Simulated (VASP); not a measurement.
# BiAs with PBEsol: from relaxation to properties, part 4 of 5

Aim: relax BiAs, then compute properties on the relaxed cell. The cell is invented: it takes the structure of COD entry 1527138, ScAs (space group 225 there), with some of its atoms replaced by other elements, volume scaled by an estimate. It may not be a known or stable phase. The atoms of the start are displaced at random from the sites of a Fm-3m cell.

VASP 6.6.1, plane waves and PAW; the level of theory is named at each step.

Still holding for the runs below: The k-mesh is coarse for a metal. The path was typed for another setting of this lattice: F, F1, H, H1, I, I1, L, N, X, Y and Y1 lie outside the first zone, so these labels don't mark the standard points and true extrema may be missed.

So far. Step 5 (Bands along the symmetry lines (PBEsol)): There is no gap at this level. Step 6 (Total and projected DOS (PBEsol)): The finer mesh and the other smearing move the Fermi level by -0.06 eV from the 6×6×5 run, one measure of the sampling error in the zero of the bands above. Of the states within 0.3 eV of the Fermi level, the largest shares in the PAW spheres are As p 25 %, Bi p 13 % and Bi s 7 %. The rest lies in smaller channels or between the spheres.

**7. Band structure (PBEsol + SOC)**

This step: PBEsol, spin-orbit coupling; plane waves and PAW (Bi_d, As); invented cell (VASP 6.6.1).

The mesh alone shows little of the dispersion and can miss band extrema, so KPOINTS_OPT adds a path through the symmetry points after the self-consistent cycle. Spin-orbit coupling needs spinors and the noncollinear program, where each band holds one electron.

Contents of INCAR:

```
SYSTEM = BiAs
PREC = Accurate
ENCUT = 400
EDIFF = 1E-06
NELM = 100
ISMEAR = 0
SIGMA = 0.05
LREAL = .FALSE.
ALGO = Normal
GGA = PS
LNONCOLLINEAR = .TRUE.
MAGMOM = 0 0 0 0 0 0
NBANDS = 32
GGA_COMPAT = .FALSE.
LASPH = .TRUE.
LSORBIT = .TRUE.
LORBIT = 11
LWAVE = .FALSE.
LCHARG = .FALSE.
```

Contents of POSCAR:

```
BiAs
1.0
    3.6108198944     -2.0948310334     -0.0104633417
    3.6108198944      2.0948310334     -0.0104633417
   -2.3670572327      0.0000000000      3.6114949540
Bi As
1 1
Direct
    0.0196967185      0.0196967185      0.0504669934
    0.4845114095      0.4845114095      0.4536510066
```

Contents of KPOINTS:

```
Automatic mesh
0
Gamma
5 5 4
0 0 0
```

Contents of KPOINTS_OPT:

```
Line mode
16
Line-mode
Reciprocal
  0.00000000   0.00000000   0.00000000 GAMMA
  0.92144865   0.92144865   0.08463032 Y

  0.92144865   0.92144865   0.08463032 Y
  0.41100757   0.41100757   0.61207186 F

  0.41100757   0.41100757   0.61207186 F
  0.50000000   0.50000000   0.50000000 L

  0.50000000   0.50000000   0.50000000 L
  0.48193922   0.51806078   0.50000000 I

 -0.48193922   0.48193922  -0.50000000 I1
  0.00000000   0.00000000  -0.50000000 Z

  0.00000000   0.00000000  -0.50000000 Z
  1.43188974   1.43188974  -1.44281122 H

  1.43188974   1.43188974  -1.44281122 H
  0.58899243   0.58899243   0.38792814 F1

 -1.43188974  -0.43188974   1.44281122 H1
 -0.92144865   0.07855135   0.91536968 Y1

 -0.92144865   0.07855135   0.91536968 Y1
 -0.50000000   0.50000000   0.00000000 X

 -0.50000000   0.50000000   0.00000000 X
  0.00000000   0.00000000   0.00000000 GAMMA

  0.00000000   0.00000000   0.00000000 GAMMA
  0.00000000   0.50000000   0.50000000 N

  0.00000000   0.50000000   0.00000000 M
  0.00000000   0.00000000   0.00000000 GAMMA
```

The projector-augmented-wave data sets are Bi_d and As (PBE family, release 64).

Run with:

```sh
$ mpirun -np 1 vasp_ncl
```

The program printed:

```text
[... set-up lines as in an earlier step ...]
 entering main loop
       N       E                     dE             d eps       ncg     rms          rms(c)
DAV:   1     0.178865986002E+03    0.17887E+03   -0.81707E+03  3848   0.114E+03
DAV:   2     0.759142262149E+01   -0.17127E+03   -0.16547E+03  3960   0.348E+02
DAV:   3    -0.969352252991E+01   -0.17285E+02   -0.17011E+02  4800   0.122E+02
DAV:   4    -0.102992047181E+02   -0.60568E+00   -0.60510E+00  4456   0.252E+01
DAV:   5    -0.103274410983E+02   -0.28236E-01   -0.28235E-01  5968   0.504E+00    0.212E+00
DAV:   6    -0.102316769545E+02    0.95764E-01   -0.22566E-01  5104   0.322E+00    0.120E+00
DAV:   7    -0.102291226513E+02    0.25543E-02   -0.50792E-02  4568   0.106E+00    0.586E-01
DAV:   8    -0.102279138730E+02    0.12088E-02   -0.46667E-03  5144   0.579E-01    0.332E-01
DAV:   9    -0.102278924249E+02    0.21448E-04   -0.56751E-04  4448   0.166E-01    0.535E-02
DAV:  10    -0.102278450178E+02    0.47407E-04   -0.33699E-04  5128   0.135E-01    0.207E-02
DAV:  11    -0.102278485869E+02   -0.35691E-05   -0.66736E-05  4384   0.488E-02    0.478E-03
DAV:  12    -0.102278491476E+02   -0.56077E-06   -0.40229E-06  4448   0.194E-02
   1 F= -.10227849E+02 E0= -.10227849E+02  d E =-.487756E-11  mag=     0.0000    -0.0000    -0.0000
 Start KPOINTS_OPT (optional k-point list driver)
k-point batch [1-60\192]
       N       E                     dE             ncg
DAV:   1     0.178095804382E+04   -0.19480E+05     3840
DAV:   2    -0.838152220909E+04   -0.10162E+05     4048
DAV:   3    -0.942868263018E+04   -0.10472E+04     4592
DAV:   4    -0.946582687899E+04   -0.37144E+02     4528
DAV:   5    -0.946755478022E+04   -0.17279E+01     5928
DAV:   6    -0.946757267222E+04   -0.17892E-01     4752
DAV:   7    -0.946757338292E+04   -0.71070E-03     5920
DAV:   8    -0.946757339219E+04   -0.92612E-05     4224
DAV:   9    -0.946757339256E+04   -0.37127E-06     2896
[...]
k-point batch [181-192\192]
       N       E                     dE             ncg
DAV:   1     0.185653174626E+05   -0.92489E+03      768
DAV:   2     0.164763651642E+05   -0.20890E+04      824
DAV:   3     0.162454853127E+05   -0.23088E+03      984
DAV:   4     0.162373584391E+05   -0.81269E+01      824
DAV:   5     0.162370053292E+05   -0.35311E+00     1136
DAV:   6     0.162370014180E+05   -0.39112E-02      880
DAV:   7     0.162370012539E+05   -0.16409E-03     1184
DAV:   8     0.162370012519E+05   -0.20184E-05      792
DAV:   9     0.162370012518E+05   -0.74222E-07      456
```

Elapsed: 5.8 min, on 1 MPI rank of Intel Xeon Platinum 8259CL at 2.50GHz (Skylake/Cascade Lake), shared host; peak memory 0.35 GiB.

From OUTCAR (step 7):

```text
   k-points           NKPTS =     60   k-points in BZ     NKDIM =     60   number of bands    NBANDS=     32

   NELECT =      20.0000    total number of electrons

 E-fermi :   5.9553

 k-point     1 :       0.0000    0.0000    0.0000
  band No.  band energies     occupation
    ...
     16       3.7041      1.00000
     17       4.7339      1.00000
     18       4.7340      1.00000
     19       4.8790      1.00000
     20       4.8790      1.00000
     21       8.1811      0.00000
     22       8.1811      0.00000
     23       9.7249      0.00000
     24       9.7249      0.00000
     25      10.1758      0.00000
    ...

  Total        0.1168531      0.1876681      0.0200929      0.0000000      0.0000000     -0.1065371
  in kB        3.4332433      5.5138495      0.5903460      0.0000000      0.0000000     -3.1301507
  external PRESSURE =       3.1791463 kB  Pullay stress =       0.0000000 kB

 POSITION                                       TOTAL-FORCE (eV/Angst)
 -----------------------------------------------------------------------------------
      0.02278      0.00000      0.18185         0.015321      0.000000      0.018296
      2.42515      0.00000      1.62822        -0.015321      0.000000     -0.018296
 -----------------------------------------------------------------------------------
    total drift:                               -0.000021      0.000000     -0.000176

  FREE ENERGIE OF THE ION-ELECTRON SYSTEM (eV)
  ---------------------------------------------------
  free  energy   TOTEN  =       -10.2278491476 eV

  energy  without entropy=      -10.2278491476  energy(sigma->0) =      -10.22784915

 Spin-Orbit-Coupling matrix elements
 Ion:    1  E_soc:     -1.4933822
 Ion:    2  E_soc:     -0.0330127

 magnetization (x)
# of ion       s       p       d       tot
------------------------------------------
    1        0.000   0.000   0.000   0.000
    2        0.000   0.000   0.000   0.000
--------------------------------------------------
tot          0.000   0.000   0.000   0.000

 magnetization (y)
# of ion       s       p       d       tot
------------------------------------------
    1        0.000   0.000  -0.000   0.000
    2        0.000   0.000  -0.000   0.000
--------------------------------------------------
tot          0.000   0.000  -0.000   0.000

 magnetization (z)
# of ion       s       p       d       tot
------------------------------------------
    1        0.000   0.000   0.000   0.000
    2        0.000   0.000   0.000   0.000
--------------------------------------------------
tot          0.000   0.000   0.000   0.000

[... 6 parts as in an earlier step ...]

[... 10 further parts left out ...]
```

LASPH is switched on together with spin-orbit coupling, so the change from the scalar run holds both.

This step gave:

```
bands                : 32
irreducible k-points : 60
free energy (TOTEN)  : -10.23 eV
Fermi energy         : 5.955 eV
pressure             : 0.3179 GPa
```

On-site spin-orbit energy by atom:

```
atom  on-site spin-orbit energy (eV)
 Bi1                           -1.49
 As2                           -0.03
```

The electronic bands at the labelled points (eV, zero at the Fermi level; # counts the bands kept):

```
          point     #5     #6     #7     #8     #9   #10   #11   #12
              Γ  -1.22  -1.22  -1.08  -1.08   2.23  2.23  3.77  3.77
0.47 of the way  -3.63  -3.50  -2.95  -2.95   2.53  2.53  4.93  4.97
              Y  -1.24  -1.20  -1.06  -1.03   2.08  2.11  3.42  3.70
0.47 of the way  -1.31  -1.30  -0.62  -0.44   0.59  0.70  1.51  1.71
              F  -1.28  -1.27  -0.72  -0.44   0.26  0.38  0.99  1.17
0.47 of the way  -1.29  -1.28  -0.50  -0.24   0.03  0.22  0.85  0.94
              L  -1.29  -1.29  -0.25  -0.25   0.01  0.01  0.82  0.82
0.47 of the way  -1.32  -1.29  -0.37  -0.13  -0.04  0.07  0.76  0.89
              I  -1.41  -1.31  -0.52  -0.14   0.00  0.20  0.73  0.97
     jump to I1  -1.41  -1.31  -0.52  -0.14   0.00  0.20  0.73  0.97
0.47 of the way  -4.46  -4.38  -0.46  -0.44   1.10  1.18  5.00  5.14
              Z  -0.65  -0.65  -0.62  -0.62   0.35  0.35  1.38  1.38
0.47 of the way  -3.06  -2.68  -2.38  -2.31   2.71  2.72  3.47  3.52
              H  -1.31  -1.30  -0.36  -0.16  -0.02  0.16  0.92  1.02
0.47 of the way  -1.12  -0.91  -0.42  -0.23   0.20  0.69  1.11  1.47
             F1  -1.28  -1.27  -0.72  -0.44   0.26  0.38  0.99  1.17
     jump to H1  -1.31  -1.30  -0.36  -0.16  -0.02  0.16  0.92  1.02
0.53 of the way  -1.26  -1.22  -0.99  -0.90   1.70  1.74  2.78  3.18
             Y1  -1.24  -1.20  -1.06  -1.03   2.08  2.11  3.42  3.70
0.53 of the way  -2.05  -1.92  -1.25  -1.16   1.59  1.61  2.49  2.49
              X  -3.64  -3.64  -3.02  -3.02   2.46  2.46  5.06  5.06
0.47 of the way  -1.88  -1.60  -1.39  -1.09   1.13  1.37  2.03  2.08
              Γ  -1.22  -1.22  -1.08  -1.08   2.23  2.23  3.77  3.77
0.47 of the way  -1.37  -1.28  -0.49  -0.39   0.91  0.93  1.83  1.85
              N  -3.64  -3.64  -3.02  -3.02   2.41  2.41  5.08  5.08
      jump to M  -1.23  -1.23  -0.23  -0.23   0.07  0.07  0.84  0.84
```

Of the projections kept (Bi, As), the largest for each band there; the rest of the weight can lie on other orbitals:

```
point       #5       #6       #7       #8       #9      #10      #11      #12
    Γ  As 0.65  As 0.65  As 0.65  As 0.65  Bi 0.55  Bi 0.55  Bi 0.73  Bi 0.73
    Y  As 0.67  As 0.64  As 0.65  As 0.63  Bi 0.50  Bi 0.57  Bi 0.67  Bi 0.74
    F  As 0.68  As 0.69  As 0.59  Bi 0.52  As 0.58  As 0.55  Bi 0.64  Bi 0.66
    L  As 0.69  As 0.69  As 0.59  As 0.59  As 0.55  As 0.55  Bi 0.66  Bi 0.66
    I  As 0.67  As 0.67  As 0.54  As 0.57  As 0.64  As 0.53  Bi 0.67  Bi 0.70
   I1  As 0.67  As 0.67  As 0.54  As 0.57  As 0.64  As 0.53  Bi 0.67  Bi 0.70
```

At these settings, which differ from those of the relaxation, the cell is under a pressure of 0.3 GPa.

**8. Band structure (r2SCAN)**

This step: r2SCAN; plane waves and PAW (Bi_d, As); invented cell (VASP 6.6.1).

The mesh alone shows little of the dispersion and can miss band extrema, so KPOINTS_OPT adds a path through the symmetry points after the self-consistent cycle. r2SCAN adds the kinetic-energy density, costs more than a GGA and is run with LASPH.

Contents of INCAR:

```
SYSTEM = BiAs
PREC = Accurate
ENCUT = 400
EDIFF = 1E-06
NELM = 100
ISMEAR = 0
SIGMA = 0.05
LREAL = .FALSE.
ALGO = Normal
METAGGA = R2SCAN
LASPH = .TRUE.
NBANDS = 22
LORBIT = 11
LWAVE = .FALSE.
LCHARG = .FALSE.
```

POSCAR is that of step 7.

Contents of KPOINTS:

```
Automatic mesh
0
Gamma
6 6 5
0 0 0
```

KPOINTS_OPT is that of step 7.

Run with:

```sh
$ mpirun -np 1 vasp_std
```

The program printed:

```text
[banner, memory and clock lines left out]
running    1 mpi-ranks, on    1 nodes
 distrk:  each k-point on    1 cores,    1 groups
 distr:  one band on    1 cores,    1 groups

 POSCAR found type information on POSCAR BiAs
 POSCAR found :  2 types and       2 ions
 [... a notice as in an earlier step ...]

 LDA part: xc-table for (None), standard interpolation
 POSCAR, INCAR and KPOINTS ok, starting setup
 FFT: planning ... GRIDC
 FFT: planning ... GRID_SOFT
 FFT: planning ... GRID
 WAVECAR not read
 entering main loop
       N       E                     dE             d eps       ncg     rms          rms(c)
DAV:   1     0.864402385176E+02    0.86440E+02   -0.81863E+03  2440   0.848E+02
DAV:   2    -0.652872212619E+02   -0.15173E+03   -0.14519E+03  2592   0.269E+02
DAV:   3    -0.773339886628E+02   -0.12047E+02   -0.11970E+02  2962   0.760E+01
DAV:   4    -0.776202099160E+02   -0.28622E+00   -0.28608E+00  2938   0.123E+01
DAV:   5    -0.776314074613E+02   -0.11198E-01   -0.11197E-01  3530   0.232E+00    0.253E+00
DAV:   6    -0.732559811164E+02    0.43754E+01   -0.11766E+00  3054   0.128E+01    0.159E+00
DAV:   7    -0.732604068347E+02   -0.44257E-02   -0.10882E-01  2846   0.177E+00    0.843E-01
DAV:   8    -0.732647686115E+02   -0.43618E-02   -0.86135E-03  3066   0.805E-01    0.398E-01
DAV:   9    -0.732664656613E+02   -0.16970E-02   -0.32123E-03  2774   0.386E-01    0.104E-01
DAV:  10    -0.732663086914E+02    0.15697E-03   -0.34549E-04  3418   0.173E-01    0.401E-02
DAV:  11    -0.732663086146E+02    0.76775E-07   -0.16270E-04  3422   0.111E-01    0.201E-02
DAV:  12    -0.732663072397E+02    0.13749E-05   -0.16389E-05  3382   0.444E-02    0.406E-03
DAV:  13    -0.732663071538E+02    0.85882E-07   -0.12932E-06  2404   0.581E-03
   1 F= -.73266307E+02 E0= -.73265943E+02  d E =-.727815E-03
 Start KPOINTS_OPT (optional k-point list driver)
k-point batch [1-55\192]
       N       E                     dE             ncg
DAV:   1    -0.199602473805E+03   -0.21337E+05     2434
DAV:   2    -0.860110303222E+04   -0.84015E+04     2520
DAV:   3    -0.927640115030E+04   -0.67530E+03     2898
DAV:   4    -0.929277606635E+04   -0.16375E+02     2958
DAV:   5    -0.929341089139E+04   -0.63483E+00     3532
DAV:   6    -0.929342645809E+04   -0.15567E-01     3228
DAV:   7    -0.929342670493E+04   -0.24684E-03     3578
DAV:   8    -0.929342670708E+04   -0.21491E-05     2216
DAV:   9    -0.929342670744E+04   -0.35990E-06     2098
[...]
k-point batch [166-192\192]
       N       E                     dE             ncg
DAV:   1     0.109243220801E+05   -0.97353E+04     1194
DAV:   2     0.671044923712E+04   -0.42139E+04     1264
DAV:   3     0.637455336213E+04   -0.33590E+03     1416
DAV:   4     0.636673576650E+04   -0.78176E+01     1460
DAV:   5     0.636643386597E+04   -0.30190E+00     1704
DAV:   6     0.636642679678E+04   -0.70692E-02     1600
DAV:   7     0.636642658553E+04   -0.21125E-03     1754
DAV:   8     0.636642658425E+04   -0.12827E-05     1120
DAV:   9     0.636642658412E+04   -0.13237E-06     1020
```

The job ended after 6.3 min (1 MPI rank; peak memory 0.2 GiB).

(Continued in part 5 of 5.)

[Lines on the potential files, build, host, timing and source positions are cut from VASP's logs without a mark.]

[Logs are printed without paths, hosts, clocks, repeated set-up lines and the standing remarks that a program may print on its own settings, such as how far it seeks lower states.]

[Hosts, paths, dates, database ids (printed as entryN), source tags and the programs' standing remarks are cut or masked in the printed files.]

[A measured line is paired with the nearest computed mode of its activity, which favours agreement.]

[In band tables of VASP the shares of atoms and orbitals are scaled to a sum of 1 inside the atoms' spheres.]
